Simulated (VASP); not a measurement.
Input of a VASP 6.6.1 run:

The input INCAR:

```
PREC = Accurate ; ENCUT = 520
EDIFF = 1E-6 ; ISMEAR = -1
SIGMA = 0.02 ; LREAL = False
LASPH = True ; NELM = 100
ALGO = Fast ; ISIF = 2
LWAVE = False ; LCHARG = False
GGA = PE ; NBANDS = 15
```

KPOINTS

```
Automatic mesh
0
Gamma
  6 6 6
```

Contents of POSCAR:

```
LaSb
1.0
    0.0000000000      3.2813849896      3.2813849896
    3.2813849896      0.0000000000      3.2813849896
    3.2813849896      3.2813849896      0.0000000000
La Sb
1 1
Direct
    0.0000000000      0.0000000000      0.0000000000
    0.5000000000      0.5000000000      0.5000000000
```

Potentials or basis: VASP PAW PBE potentials, release 64 (La, Sb).

Run with:

```sh
$ cat potpaw_PBE.64/La/POTCAR potpaw_PBE.64/Sb/POTCAR > POTCAR
$ mpirun -np 1 vasp_std > vasp.out
```

Question: What does it give for the band gap on the k mesh?

Answer: None (metal or under the smearing width).

Question: Predict the pressure.

Answer: -0.3 GPa.

The run has no spin-orbit coupling, so splittings on La, Sb are missing.

Run time: the PBE single point behind this (2 atoms in its input) took 52 s of wall time on one MPI rank of Intel Xeon Platinum 8259CL (Skylake/Cascade Lake). The host was shared with other jobs.
